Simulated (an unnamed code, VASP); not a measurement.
# InSe: VASP beside the unnamed code, part 3 of 3

Aim: how closely do two programs agree when they are given the same cell, functional and k mesh? The cell is taken from a series of VASP runs on this material, whose earlier steps may have relaxed, scaled or displaced it; both programs get it as it stands.

VASP 6.6.1 and the unnamed code.

So far. Step 2 (VASP: band structure, LDA): The run ends at a pressure of -1.01 GPa, with forces up to 0.0026 eV/Å. Step 7 (VASP: band structure, PBE): The run ends at a pressure of 3.27 GPa, with forces up to 0.30 eV/Å.

### 10. VASP: band structure, LDA, spin-orbit coupling (continued)

Level of this step: LDA, spin-orbit coupling; plane waves and PAW (In_d, Se) (VASP).

Numbers of over 12 decimals in the logs are rounded to 6 here.

From OUTCAR (step 10):

```text
  Total       -0.7220388     -0.7220388     -0.7495297     -0.0000000      0.0000000      0.0000000
  in kB      -10.0385555    -10.0385555    -10.4207624     -0.0000000      0.0000000      0.0000000
  external PRESSURE =     -10.1659578 kB  Pullay stress =       0.0000000 kB

 POSITION                                       TOTAL-FORCE (eV/Angst)
 -----------------------------------------------------------------------------------
      0.00000      0.00000     22.17137         0.000000     -0.000000      0.006615
      0.00000      0.00000     24.92910         0.000000      0.000000     -0.004007
      0.00000      0.00000      4.27634         0.000000      0.000000      0.000638
      0.00000      0.00000      9.55858         0.000000     -0.000000     -0.003245
 -----------------------------------------------------------------------------------
    total drift:                               -0.000000      0.000000     -0.000104

  FREE ENERGIE OF THE ION-ELECTRON SYSTEM (eV)
  ---------------------------------------------------
  free  energy   TOTEN  =       -16.7693827662 eV

  energy  without entropy=      -16.7693827530  energy(sigma->0) =      -16.76938276

 magnetization (x)
# of ion       s       p       d       tot
------------------------------------------
    1        0.000   0.000   0.000   0.000
    2        0.000   0.000   0.000   0.000
    3       -0.000   0.000  -0.000   0.000
    4        0.000   0.000   0.000   0.000
--------------------------------------------------
tot         -0.000   0.000   0.000   0.000

 magnetization (y)
# of ion       s       p       d       tot
------------------------------------------
    1        0.000   0.000   0.000   0.000
    2        0.000   0.000   0.000   0.000
    3        0.000   0.000   0.000   0.000
    4        0.000   0.000   0.000   0.000
--------------------------------------------------
tot          0.000   0.000   0.000   0.000

 magnetization (z)
# of ion       s       p       d       tot
------------------------------------------
    1        0.000   0.000   0.000   0.000
    2        0.000   0.000   0.000   0.000
    3        0.000   0.000   0.000   0.000
    4        0.000   0.000   0.000   0.000
--------------------------------------------------
tot          0.000   0.000   0.000   0.000

[... 1 part as in an earlier step ...]

[... 2 further parts left out ...]
[key lines of the parts left out:]
E-fermi :   4.2528
```

The run ends at a pressure of -1.02 GPa, with forces up to 0.0066 eV/Å.

### 11. Side by side

What differs besides the data sets and the points named for the pairs above, as far as they apply: spin-orbit coupling enters by fully relativistic files in the unnamed code and inside the spheres in VASP; the data sets hold 58 valence electrons in the unnamed code (fully relativistic PAW (standard-fr) files) and 38 in VASP. Total energies have different zeros and are not compared.

The two programs side by side:

| quantity | unnamed code | VASP | difference |
| --- | --- | --- | --- |
| pressure (GPa) | -0.96 | -1.02 | +0.06 |
| gap over the path points (eV) | 0.175 | 0.184 | -0.009 |

Levels at points of the path, from each program's valence-band top (eV; 8 filled, then empty):

| k (reciprocal lattice) | unnamed code | VASP |
| --- | --- | --- |
| 0.000 0.000 0.000 | -1.46 -1.46 -1.43 -1.43 -1.25 -1.25 -1.15 -1.15 1.53 1.53 1.85 1.85 3.96 3.96 | -1.46 -1.46 -1.44 -1.44 -1.26 -1.26 -1.16 -1.16 1.52 1.52 1.85 1.85 3.96 3.96 |
| 0.167 0.000 0.000 | -1.96 -1.95 -1.73 -1.72 -1.56 -1.56 -1.12 -1.11 1.98 1.98 2.49 2.50 3.50 3.52 | -1.97 -1.96 -1.74 -1.73 -1.58 -1.57 -1.13 -1.12 1.99 1.99 2.48 2.50 3.49 3.52 |
| 0.333 0.000 0.000 | -2.28 -2.28 -2.22 -2.21 -2.05 -2.04 -1.31 -1.30 1.30 1.32 1.89 1.91 3.60 3.65 | -2.29 -2.29 -2.23 -2.22 -2.06 -2.05 -1.32 -1.30 1.29 1.31 1.89 1.92 3.59 3.63 |
| 0.500 0.000 0.000 | -2.58 -2.58 -2.45 -2.45 -2.31 -2.31 -1.77 -1.77 1.00 1.00 1.83 1.83 3.54 3.54 | -2.58 -2.58 -2.46 -2.46 -2.32 -2.32 -1.77 -1.77 0.99 0.99 1.83 1.83 3.53 3.53 |
| 0.500 0.040 -0.040 | -2.86 -2.83 -2.67 -2.61 -2.30 -2.28 -1.73 -1.69 1.21 1.25 1.97 2.03 3.56 3.62 | -2.87 -2.84 -2.68 -2.62 -2.31 -2.29 -1.73 -1.69 1.20 1.24 1.97 2.04 3.55 3.61 |
| 0.500 0.100 -0.100 | -3.58 -3.52 -3.08 -3.04 -2.23 -2.22 -1.67 -1.64 1.83 1.87 2.17 2.27 3.10 3.17 | -3.59 -3.53 -3.09 -3.05 -2.24 -2.23 -1.67 -1.64 1.82 1.86 2.18 2.27 3.09 3.16 |
| 0.500 0.160 -0.160 | -3.88 -3.80 -2.81 -2.75 -2.30 -2.27 -1.84 -1.78 1.63 1.66 2.26 2.38 3.08 3.17 | -3.90 -3.82 -2.81 -2.76 -2.30 -2.27 -1.84 -1.78 1.62 1.65 2.28 2.39 3.08 3.16 |
| 0.785 0.500 0.215 | -3.61 -3.55 -2.60 -2.56 -2.53 -2.49 -1.97 -1.90 1.56 1.60 2.37 2.49 3.42 3.52 | -3.63 -3.56 -2.60 -2.57 -2.53 -2.50 -1.97 -1.90 1.55 1.59 2.38 2.50 3.42 3.51 |
| 0.678 0.500 0.322 | -3.09 -3.04 -2.78 -2.74 -2.40 -2.38 -0.95 -0.94 2.24 2.35 2.47 2.57 3.80 3.94 | -3.10 -3.05 -2.79 -2.75 -2.41 -2.39 -0.95 -0.94 2.25 2.35 2.47 2.56 3.79 3.92 |
| 0.571 0.500 0.429 | -2.17 -2.17 -1.66 -1.65 -1.40 -1.40 -0.14 -0.13 1.14 1.16 2.56 2.60 3.45 3.47 | -2.18 -2.18 -1.67 -1.67 -1.41 -1.41 -0.14 -0.13 1.15 1.16 2.56 2.59 3.44 3.46 |

At this near-relaxed geometry the largest component of a force difference is 31 meV/Å. Among the levels compared at these points, filled levels agree within 16 meV and empty ones within 16 meV. The unnamed code's pressure holds a Pulay correction of 0.03 GPa; VASP's holds none.

### 12. Further runs

Further runs change the set-up of one program: the unnamed code's method, potentials or start, or VASP's data sets, cutoff or form of LDA. The table gives the unnamed code less VASP for each quantity, since a change that brings one quantity closer may part another.

| run | r.m.s. force difference (meV/Å) | pressure (GPa) | gap over the path points (eV) |
| --- | --- | --- | --- |
| as above | 14 | 0.055 | -0.0086 |
| cores kept as stored | 11 | 0.087 | -0.0066 |
| unnamed code's larger PAW set (cutoff 620 eV) | 14 | 0.054 | -0.0073 |

Wall times of the further runs, in the table's order: the unnamed code 2 min and the unnamed code 6 min, on 2 threads of Arm Neoverse N1, shared host.

### 13. Summary of results

```json
{
  "r.m.s. force difference (band structure, LDA)": "13 meV/Å",
  "difference in gap over the path points (band structure, PBE)": "0.014 eV",
  "r.m.s. force difference (band structure, PBE)": "9.7 meV/Å",
  "r.m.s. force difference (band structure, LDA, spin-orbit coupling)": "14 meV/Å"
}
```

What this shows: The r.m.s. force difference is 14 meV/Å (band structure, LDA, spin-orbit coupling), beyond the 12 meV/Å picked in this series as the mark of a large difference. Band structure, LDA, cores kept as stored: the difference in pressure goes from 0.088 to 0.12 GPa. Band structure, LDA, norm-conserving potentials (cutoff 1170 eV): the difference in gap over the path points goes from -0.011 to -0.017 eV. Band structure, LDA, spin-orbit coupling, cores kept as stored: the difference in pressure goes from 0.055 to 0.087 GPa. 5 further runs of this series are not shown here. Such differences can come from data sets, numerical settings and the points named under the comparisons, not from the functional's error against experiment.

[Lines on the potential files, build, host, timing and source positions are cut from VASP's logs without a mark.]

[Logs are printed without paths, hosts, clocks, repeated set-up lines and the standing remarks that a program may print on its own settings, such as how far it seeks lower states.]

[Hosts, paths, dates, database ids (printed as entryN), source tags and the programs' standing remarks are cut or masked in the printed files.]
